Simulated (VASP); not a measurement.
# Li3Cu (I4/mmm) in VASP: relaxation of cell and atoms with PBEsol+D3(BJ)

Aim: the relaxation of cell and atoms of Li3Cu with PBEsol+D3(BJ).

Program: VASP 6.6.1. These are calculated values, not measurements. Logs are shortened: lines on timing, memory, paths and dates and some standing lists are left out, and cuts for length are marked.

## Step 1: The cell of the first run

The structure is tetragonal, space group I4/mmm (No. 139). The conventional cell has a = 4.047 Å, b = 4.047 Å, c = 7.184 Å, α = 90.00°, β = 90.00°, γ = 90.00°. Li (site symmetry -4m2) has 10 Li at 2.71 to 3.59 Å and 4 Cu at 2.71 Å within 3.6 Å. Li (site symmetry 4/mmm) has 8 Li at 2.71 Å and 6 Cu at 2.86 to 3.59 Å within 3.6 Å. Within 3.6 Å of Cu (site symmetry 4/mmm) lie 14 Li at 2.71 to 3.59 Å.

## Step 2: Relaxation of cell and atoms, PBEsol+D3(BJ)

File INCAR:

```
SYSTEM = Li3Cu
PREC = Accurate
ENCUT = 880
EDIFF = 1E-7
ISMEAR = -1
SIGMA = 0.1
LREAL = .FALSE.
LASPH = .TRUE.
NELM = 120
ALGO = Normal
ISIF = 3
LWAVE = .FALSE.
LCHARG = .FALSE.
GGA = PS
IVDW = 12
IBRION = 2
NSW = 80
EDIFFG = -0.01
GGA_COMPAT = .FALSE.
NELMIN = 4
```

File KPOINTS:

```
regular mesh
0
G
  7 7 7
  0 0 0
```

File POSCAR:

```
Li3Cu
1.0
   -2.0233780000      2.0233780000      3.5922025000
    2.0233780000     -2.0233780000      3.5922025000
    2.0233780000      2.0233780000     -3.5922025000
Li Cu
3 1
Direct
    0.7500000000      0.2500000000      0.5000000000
    0.2500000000      0.7500000000      0.5000000000
    0.5000000000      0.5000000000      0.0000000000
    0.0000000000      0.0000000000      0.0000000000
```

Potentials or basis: VASP PAW PBE potentials, release 64 (Li_sv, Cu_sv_GW).

On the command line:

```console
$ cat potpaw_PBE.64/Li_sv/POTCAR potpaw_PBE.64/Cu_sv_GW/POTCAR > POTCAR
$ mpirun -np 1 vasp_std > vasp.out
```

OUTCAR:

```text
SYSTEM = Li3Cu
   PREC = Accurate
   ENCUT = 880
   EDIFF = 1E-7
   ISMEAR = -1
   LREAL = .FALSE.
   LASPH = .TRUE.
   NELM = 120
   ISIF = 3
   GGA = PS
   IVDW = 12
   IBRION = 2
   NSW = 80
   EDIFFG = -0.01
   NELMIN = 4
 IVDW          = 12

 ion  position               nearest neighbor table
   1  0.750  0.250  0.500-
   2  0.250  0.750  0.500-
   3  0.500  0.500  0.000-
   4  0.000  0.000  0.000-

  LATTYP: Found a body centered tetragonal cell.
 ALAT       =     4.0467560000
 C/A-ratio  =     1.7753491933

  Lattice vectors:

 A1 = (  -2.0233780000,   2.0233780000,   3.5922025000)
 A2 = (   2.0233780000,  -2.0233780000,   3.5922025000)
 A3 = (   2.0233780000,   2.0233780000,  -3.5922025000)

Analysis of symmetry for initial positions (statically):
=====================================================================
 Subroutine PRICEL returns:
 Original cell was already a primitive cell.

 Routine SETGRP: Setting up the symmetry group for a
 body centered tetragonal supercell.

 Subroutine GETGRP returns: Found 16 space group operations
 (whereof 16 operations were pure point group operations)
 out of a pool of 16 trial point group operations.

The static configuration has the point symmetry D_4h.

Analysis of symmetry for dynamics (positions and initial velocities):
=====================================================================
 Subroutine PRICEL returns:
 Original cell was already a primitive cell.

 Routine SETGRP: Setting up the symmetry group for a
 body centered tetragonal supercell.

 Subroutine GETGRP returns: Found 16 space group operations
 (whereof 16 operations were pure point group operations)
 out of a pool of 16 trial point group operations.

The dynamic configuration has the point symmetry D_4h.

 Subroutine INISYM returns: Found 16 space group operations
 (whereof 16 operations are pure point group operations),
 and found     1 'primitive' translations

----------------------------------------------------------------------------------------

                                     Primitive cell

  volume of cell :      58.8267

  direct lattice vectors                    reciprocal lattice vectors
    -2.023378000  2.023378000  3.592202500     0.000000000  0.247111514  0.139190371
     2.023378000 -2.023378000  3.592202500     0.247111514  0.000000000  0.139190371
     2.023378000  2.023378000 -3.592202500     0.247111514  0.247111514  0.000000000

[... 69 lines left out ...]
   k-points           NKPTS =     40   k-points in BZ     NKDIM =     40   number of bands    NBANDS=     18
   number of dos      NEDOS =    301   number of ions     NIONS =      4
   total plane-waves  NPLWV = 110592
   dimension x,y,z NGX =    48 NGY =   48 NGZ =   48
   dimension x,y,z NGXF=    96 NGYF=   96 NGZF=   96
   ions per type =               3   1
   NGX,Y,Z   is equivalent  to a cutoff of  17.38, 17.38, 17.38 a.u.
   NGXF,Y,Z  is equivalent  to a cutoff of  34.75, 34.75, 34.75 a.u.
 SYSTEM =  Li3Cu
   PREC   = accura    normal or accurate (medium, high low for compatibility)
   ISTART =      0    job   : 0-new  1-cont  2-samecut
   ICHARG =      2    charge: 1-file 2-atom 10-const
   ISPIN  =      1    spin polarized calculation?
   LNONCOLLINEAR =      F non collinear calculations
   LSORBIT =      F    spin-orbit coupling
   LASPH  =      T    aspherical Exc in radial PAW
   ENCUT  =  880.0 eV  64.68 Ry    8.04 a.u.  11.11 11.11 11.11*2*pi/ulx,y,z
   NELM   =    120;   NELMIN=  4; NELMDL= -5     # of ELM steps
   EDIFF  = 0.1E-06   stopping-criterion for ELM
   LREAL  =      F    real-space projection
   EDIFFG = -.1E-01   stopping-criterion for IOM
   NSW    =     80    number of steps for IOM
   IBRION =      2    ionic relax: 0-MD 1-quasi-New 2-CG
   NFREE  =      1    steps in history (QN), initial steepest desc. (CG)
   ISIF   =      3    stress and relaxation
   ISYM   =      2    0-nonsym 1-usesym 2-fastsym
   POTIM  = 0.5000    time-step for ionic-motion
   TEBEG  =    0.0;   TEEND  =   0.0 temperature during run
   PSTRESS=    0.0 pullay stress
   NELECT =      28.0000    total number of electrons
   NUPDOWN=      -1.0000    fix difference up-down
   EMIN   =  10.00;   EMAX   =-10.00  energy-range for DOS
   EFERMI =   0.00;   METHOD = LEGACY
   ISMEAR =    -1;   SIGMA  =   0.10  broadening in eV -4-tet -1-fermi 0-gaus
   EFERMI_NEDOS =   21; number of points for ismear=-14 and -15
   IALGO  =     38    algorithm
   IMIX   =      4    mixing-type and parameters
     AMIX     =   0.40;   BMIX     =  1.00
     AMIX_MAG =   1.60;   BMIX_MAG =  1.00
  volume/ion in A,a.u.               =      14.71        99.25
  Fermi-wavevector in a.u.,A,eV,Ry     =   1.278211  2.415469 22.229517  1.633823
  Thomas-Fermi vector in A             =   2.410767
   LORBIT       =      0    0 simple, 1 ext, 2 COOP (PROOUT), +10 PAW based schemes
   GGA     = PS    functional components
   LHFCALC =     F    Hartree Fock is set to
   AEXX    =    0.0000 exact exchange contribution
   IVDW    =    12    specifies the selected vdW correction
   LEPSILON=     F    determine dielectric tensor
   LRPA    =     F    only Hartree local field effects (RPA)
 conjugate gradient relaxation of ions
 non-spin polarized calculation
  energy-cutoff  :      880.00
  volume of cell :       58.83
 maximum number of plane-waves:      3513
 NGX is ok and might be reduce to    48
   NGX = 23   NGY = 23   NGZ = 23

--------------------------------------- Ionic step        1  -------------------------------------------

 number of electron      28.0000004 magnetization

 Free energy of the ion-electron system (eV)
  ---------------------------------------------------
  ext. energy  EPLUGINS =         0.00000000
  ---------------------------------------------------
  free energy    TOTEN  =       -10.10681403 eV

  energy without entropy =      -10.06018306  energy(sigma->0) =      -10.08349854

------------------------ aborting loop because EDIFF is reached ----------------------------------------

 Edisp (eV)   -1.00491

 E8    (eV) :    -0.6482
[... 159 lines left out ...]
--------------------------------------- Ionic step        5  -------------------------------------------

 number of electron      27.9999998 magnetization

 Free energy of the ion-electron system (eV)
  ---------------------------------------------------
  ext. energy  EPLUGINS =         0.00000000
  ---------------------------------------------------
  free energy    TOTEN  =       -10.05132841 eV

  energy without entropy =      -10.00791768  energy(sigma->0) =      -10.02962304

 E-fermi :   2.9391     XC(G=0):  -9.3258

 val. band max:        2.9114262747   @ k =   0.4286   0.4286   0.0000
 cond. band min:       3.0293686537   @ k =  -0.2857  -0.2857   0.2857
 fundamental gap:      0.1179423791
 Fermi energy:         2.9391145995

 k-point     1 :       0.0000    0.0000    0.0000
  band No.  band energies     occupation
      1    -109.1876      2.00000
      2     -66.7212      2.00000
      3     -66.7064      2.00000
      4     -66.7064      2.00000
      5     -42.3122      2.00000
      6     -42.0343      2.00000
[... 481 lines left out ...]
      5     -42.3027      2.00000
      6     -42.0234      2.00000
[... 10 lines left out ...]
     17       7.9718      0.00000
     18       9.3983      0.00000

 [... further k-points ...]

------------------------ aborting loop because EDIFF is reached ----------------------------------------

 Edisp (eV)   -1.11664

 E8    (eV) :    -0.7203
[... 27 lines left out ...]
  FREE ENERGIE OF THE ION-ELECTRON SYSTEM (eV)
  ---------------------------------------------------
  free  energy   TOTEN  =       -11.1679708218 eV

  energy  without entropy=      -11.1245600943  energy(sigma->0) =      -11.14626546

 reached required accuracy - stopping structural energy minimisation
```

OSZICAR:

```text
N       E                     dE             d eps       ncg     rms          rms(c)
DAV:   1     0.388001548495E+03    0.38800E+03   -0.20338E+04  1806   0.363E+03
[... 78 lines left out ...]
DAV:   1    -0.100563832158E+02   -0.27032E-02   -0.13371E-01  1768   0.205E+01    0.645E-01
DAV:   2    -0.100590553312E+02   -0.26721E-02   -0.16010E-01  2064   0.179E+01    0.620E-01
DAV:   3    -0.100514755470E+02    0.75798E-02   -0.58644E-02  2074   0.112E+01    0.119E-01
DAV:   4    -0.100513298213E+02    0.14573E-03   -0.67880E-04  2428   0.493E-01    0.133E-02
DAV:   5    -0.100513283236E+02    0.14977E-05   -0.43593E-05  2304   0.223E-01    0.472E-03
DAV:   6    -0.100513284716E+02   -0.14799E-06   -0.16458E-06  2410   0.426E-02    0.175E-03
DAV:   7    -0.100513284070E+02    0.64567E-07   -0.29229E-07  1112   0.222E-02
   5 F= -.11167971E+02 E0= -.11146265E+02  d E =-.562425E-01
```

Wall time 17 min (1 thread of Intel Xeon Platinum 8259CL at 2.50GHz (Skylake/Cascade Lake), shared host); peak memory 0.44 GiB.

Results:

```yaml
Free_energy: -11.1680 eV
Relaxed_volume: 13.26 Å³/atom
Relaxed_cell: a = 4.434 Å, b = 4.434 Å, c = 4.434 Å, α = 127.66°, β = 127.66°, γ = 77.18°
Space_group_after_relaxing_to_0.1_Å: I4/mmm (No. 139)
Energy_gained_by_relaxing: 14.1 meV/atom
Ionic_steps: 5
Pressure_after_relaxing: 0.1 GPa
Band_gap_on_the_k_mesh: zero (bands 14 and 15 overlap by 4.04 eV)
Dispersion_energy_per_atom: -0.279 eV
```

Step by step:
```tsv
step	energy change (eV)	largest force (eV/Å)	pressure (GPa)	volume (Å³)
1	0.0000	0.0000	-2.93	58.83
2	-0.0346	0.0000	-1.94	56.56
3	-0.0562	0.0000	-0.12	53.34
4	-0.0563	0.0000	-0.02	53.14
5	-0.0562	0.0000	0.06	53.03
```

Final structure:
```xyz
4
Lattice="-1.9559 1.9559 3.4659 1.9559 -1.9559 3.4659 1.9559 1.9559 -3.4659" Properties=species:S:1:pos:R:3 pbc="T T T"
Li    0.0000    1.9559    1.7330
Li    1.9559    0.0000    1.7330
Li    0.0000    0.0000    3.4659
Cu    0.0000    0.0000    0.0000
```

Caveat: the PAW data sets were made with another functional, which shifts forces and pressure a little.

The gap in the log of VASP goes by the Fermi energy; the results here count the filled bands.